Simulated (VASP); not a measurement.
# Na3B20 (P1) in VASP: a series of runs, part 2 of 2

VASP 6.6.1. Earlier steps stand in the parts before.

## 4. Single point, PBEsol

Contents of INCAR:

```
PREC = Accurate ; ENCUT = 520
EDIFF = 1E-7 ; ISMEAR = -1
SIGMA = 0.05 ; LREAL = Auto
LASPH = True ; NELM = 100
ALGO = Normal ; ISIF = 2
LWAVE = False ; LCHARG = False
GGA = PS ; NBANDS = 58
```

Contents of KPOINTS:

```
Automatic mesh
0
Gamma
  2 2 3
```

Contents of POSCAR:

```
Na3B20
1.0
    2.8789540000     -9.4407170000      0.0000000000
    2.8789540000      9.4407170000      0.0000000000
    0.0000000000      0.0000000000      4.1921060000
Na B
3 20
Direct
    0.7236692738      0.4602676699     -0.0234011258
    0.3261616828      0.6026131430      0.0588248484
    0.0159258632     -0.0031087080      0.0980175597
    0.5144318145      0.5253208179      0.8030092751
    0.5058693013      0.5110278078      0.2104431520
    0.4287121420      0.0135318119      0.4327180658
    0.5660919606      0.9791220303      0.4584807731
    0.9688336972      0.5810347620      0.3971512171
    0.0279297491      0.4366487055      0.4834324323
    0.2749010970      0.0612626625      0.4687381474
    0.7170131905      0.9590816690      0.5076446063
    0.9841699083      0.7674384884      0.4881555953
    0.0348399998      0.2683603987      0.4924970886
    0.2508256076      0.7388393888      0.4608900634
    0.7454015514      0.2677789301      0.4584807731
    0.1923540435      0.8377075691      0.7323288104
    0.8445968012      0.1843185618      0.7800613820
    0.1771988497      0.8350090563      0.1274061295
    0.8351823499      0.1823399863      0.2113734719
    0.3956490658      0.3104754503      0.4878931974
    0.6115426737      0.7158144150      0.5356257690
    0.7095124093      0.6173583917      0.4612955875
    0.3066661303      0.4107472080      0.4868197512
```

Potentials or basis: VASP PAW PBE potentials, release 64 (Na_pv, B).

On the command line:

```
$ cat potpaw_PBE.64/Na_pv/POTCAR potpaw_PBE.64/B/POTCAR > POTCAR
$ mpirun -np 1 vasp_std > vasp.out
```

OUTCAR:

```text
PREC = Accurate
   ENCUT = 520
   EDIFF = 1E-7
   ISMEAR = -1
   LREAL = Auto
   LASPH = True
   NELM = 100
   ISIF = 2
   GGA = PS

 ion  position               nearest neighbor table
   1  0.724  0.460  0.977-   8 2.37
   2  0.326  0.603  0.059-
   3  0.016  0.997  0.098-
   4  0.514  0.525  0.803-  21 1.65   5 1.71  23 1.84  20 1.87  22 1.92
[... 683 lines left out ...]
  -------------------------------------------------------------------------------------
  Total       -6.2054524     -6.8853337     -2.1232289      0.9022459     -3.1141126     -2.2904906
  in kB      -43.6296847    -48.4098372    -14.9281315      6.3435670    -21.8948989    -16.1041251
  external PRESSURE =     -35.6558845 kB  Pullay stress =       0.0000000 kB

 VOLUME and BASIS-vectors are now :
 -----------------------------------------------------------------------------
  energy-cutoff  :      520.00
  volume of cell :      227.88
      direct lattice vectors                 reciprocal lattice vectors
     2.878954000 -9.440717000  0.000000000     0.173674189 -0.052962079  0.000000000
     2.878954000  9.440717000  0.000000000     0.173674189  0.052962079  0.000000000
     0.000000000  0.000000000  4.192106000     0.000000000  0.000000000  0.238543586

 POSITION                                       TOTAL-FORCE (eV/Angst)
 -----------------------------------------------------------------------------------
      3.40850     -2.48670      4.09401        -1.130425      0.257790     -0.627644
      2.67390      2.60990      0.24660         0.426814     -0.109100     -0.950923
      2.91585      9.26102      0.41090         0.105458      0.696701     -0.659649
      2.99340      0.10280      3.36630        -1.027140     -1.089866     -0.177647
      2.92760      0.04870      0.88220         0.651469      0.941226     -1.603316
      1.27320     -3.91960      1.81400         0.804262      3.174794      0.342297
[... 15 lines left out ...]
      3.82000     -0.87000      1.93380         0.154302      0.874412      2.298684
      2.06540      0.98260      2.04080        -0.407992     -0.824315      0.896803
 -----------------------------------------------------------------------------------
    total drift:                                0.000474      0.002066      0.003535

  FREE ENERGIE OF THE ION-ELECTRON SYSTEM (eV)
  ---------------------------------------------------
  free  energy   TOTEN  =      -142.9145715984 eV

  energy  without entropy=     -142.8908784312  energy(sigma->0) =     -142.90272501
```

Run time: 8.7 min. Hardware: 1 thread of AMD EPYC 7R43 (Zen 3), shared host; peak memory 0.42 GiB.

Results:

| Property | Result |
| --- | --- |
| Free energy | -142.9146 eV |
| Pressure | -3.6 GPa |
| Largest force | 3.293 eV/Å |
| Band gap on the k mesh | zero (an odd number of electrons rules out a gap without spin polarisation) |

Forces on the atoms (eV/Å):
```
Na  -1.130  0.258 -0.628
Na   0.427 -0.109 -0.951
Na   0.105  0.697 -0.660
B   -1.027 -1.090 -0.178
B    0.651  0.941 -1.603
B    0.804  3.175  0.342
B    0.965 -1.019  0.517
B    0.261 -1.046  1.839
B   -0.863  0.254  0.388
B   -1.097 -3.050 -0.233
B    1.685  0.191 -0.142
B   -0.656 -0.942 -1.252
B   -0.300 -0.107 -0.213
B   -0.257  0.601 -0.005
B    0.104 -0.615 -0.480
B   -0.227  1.214 -1.508
B   -0.228  1.374  1.131
B    0.383 -0.520  2.533
B   -0.134 -0.266 -1.699
B    1.239  0.498  1.280
B   -0.452 -0.489 -1.675
B    0.154  0.874  2.299
B   -0.408 -0.824  0.897
```

Caveat: the k points lie up to 0.57 Å⁻¹ apart, too coarse for converged energies and pressures of a metal; the PAW data sets were made with another functional, which shifts forces and pressure a little.

## 5. Single point, PBEsol

Contents of INCAR:

```
PREC = Accurate
ENCUT = 520
EDIFF = 1E-7
ISMEAR = -1
SIGMA = 0.05
LREAL = Auto
LASPH = T
NELM = 100
ALGO = Normal
ISIF = 2
LWAVE = F
LCHARG = T
GGA = PS
LELF = T
LVHAR = T
NBANDS = 58
```

Contents of KPOINTS:

```
regular mesh
0
Gamma
  2 2 3
```

Contents of POSCAR:

```
Na3B20
1.0
    2.8789540000     -9.4407170000      0.0000000000
    2.8789540000      9.4407170000      0.0000000000
    0.0000000000      0.0000000000      4.1921060000
Na B
3 20
Direct
    0.7054621664      0.4413085010     -0.0368788385
    0.3453473657      0.5882208678     -0.0541971028
    0.0286968936      0.0234748326      0.0484959111
    0.5156672860      0.5012298232      0.8142446780
    0.5137381897      0.5120857728      0.2055768628
    0.4482133998      0.0652022366      0.4709088940
    0.5598212118      0.9945975111      0.4872252753
    0.9810679275      0.5901971917      0.4469591179
    0.0210379449      0.4289518778      0.5127494391
    0.2904024374      0.0601762798      0.4466251569
    0.7173236027      0.9600911806      0.4946916896
    0.9720203736      0.7780944250      0.4617726746
    0.0231753901      0.2518550550      0.5264179866
    0.2426489539      0.7394438478      0.4572403465
    0.7465951225      0.2699893731      0.5011562208
    0.1558650142      0.8303264984      0.7427293108
    0.8247914770      0.1672354884      0.8008623828
    0.1564284089      0.8254559838      0.1698191792
    0.8231978700      0.1659808387      0.2042410187
    0.4209780940      0.3222779635      0.4926402147
    0.5883234630      0.6999569332      0.5102685858
    0.7382419250      0.6727913878      0.5355303516
    0.2917187053      0.3798793821      0.5117237016
```

On the command line:

```
$ cat potpaw_PBE.64/Na_pv/POTCAR potpaw_PBE.64/B/POTCAR > POTCAR
$ mpirun -np 1 vasp_std > vasp.out
```

Wall time 8.3 min (1 thread of AMD EPYC 7R43 (Zen 3), shared host); peak memory 0.42 GiB.

Results (log left out):

* Free energy: -142.4812 eV
* Pressure: -4.3 GPa
* Largest force: 4.115 eV/Å
* Band gap on the k mesh: zero (an odd number of electrons rules out a gap without spin polarisation)

Forces on the atoms (eV/Å):
```
Na  -0.545 -0.194  0.169
Na   0.240  1.194  0.997
Na  -0.050  0.193 -0.292
B   -0.284  1.633 -1.322
B   -0.007  0.325  1.904
B   -1.341 -3.281  0.302
B   -1.202 -2.911 -0.128
B   -1.268  0.738  1.186
B    0.192 -0.289 -0.954
B   -1.266  2.621  0.625
B   -0.240  1.154  0.517
B    2.027 -3.522  0.653
B    0.214  0.425 -1.216
B    2.135  0.416  0.670
B    1.963  0.508 -0.591
B    0.571 -0.494  0.259
B   -0.062  1.066 -0.717
B    0.511  0.118 -1.092
B    0.208  0.467  1.433
B    0.038  0.580 -0.066
B   -0.360 -0.992 -0.676
B   -2.384  0.234 -1.773
B    0.911  0.011  0.110
```

Stress tensor (GPa, compression positive):
```
-5.83 -1.80 -1.41
-1.80 -3.72  0.97
-1.41  0.97 -3.40
```

Levels at points of the mesh, in eV from the Fermi level:
| k point | band 36 | band 37 | band 38 | band 39 | band 40 | band 41 | band 42 | band 43 | band 44 | band 45 |
| --- | --- | --- | --- | --- | --- | --- | --- | --- | --- | --- |
| (0.00, 0.00, 0.00) | -1.69 | -1.47 | -1.11 | -0.38 | -0.15 | 0.04 | 1.96 | 2.21 | 2.27 | 2.61 |
| (0.50, 0.00, 0.00) | -1.83 | -1.63 | -1.54 | -1.01 | -0.55 | 0.24 | 1.63 | 2.12 | 2.51 | 2.83 |
| (0.00, 0.50, 0.00) | -1.93 | -1.68 | -1.52 | -0.86 | -0.49 | -0.04 | 1.60 | 2.07 | 2.37 | 3.02 |
| (0.50, 0.50, 0.00) | -1.75 | -1.22 | -1.13 | -0.66 | -0.21 | 0.78 | 1.89 | 2.16 | 2.26 | 2.91 |

Caveat: the k points lie up to 0.57 Å⁻¹ apart, too coarse for converged energies and pressures of a metal; the atoms stand as in a frame of molecular dynamics; the PAW data sets were made with another functional, which shifts forces and pressure a little.

## 6. The runs side by side

| cell | gap on the mesh (eV) | pressure (GPa) | largest force (eV/Å) |
| --- | --- | --- | --- |
| as given, atomic positions A | none | -4.4 | 2.54 |
| as given, atomic positions B | none | -3.0 | 3.64 |
| as given, atomic positions C | none | -3.6 | 3.29 |
| as given, atomic positions D | none | -4.3 | 4.12 |

Alike in all rows: task single point; level PBEsol; potentials or basis VASP PAW PBE potentials, release 64 (Na_pv, B); no spin polarisation; k mesh 2 × 2 × 3; cutoff (eV) 520; smearing fermi-dirac 0.05 eV.

Caveats: all runs use coarse meshes; the PAW data sets were made with another functional, which shifts forces and pressure a little; the atoms stand as in a frame of molecular dynamics (at least some runs).

Absolute energies hang on the potentials; compare differences alone.
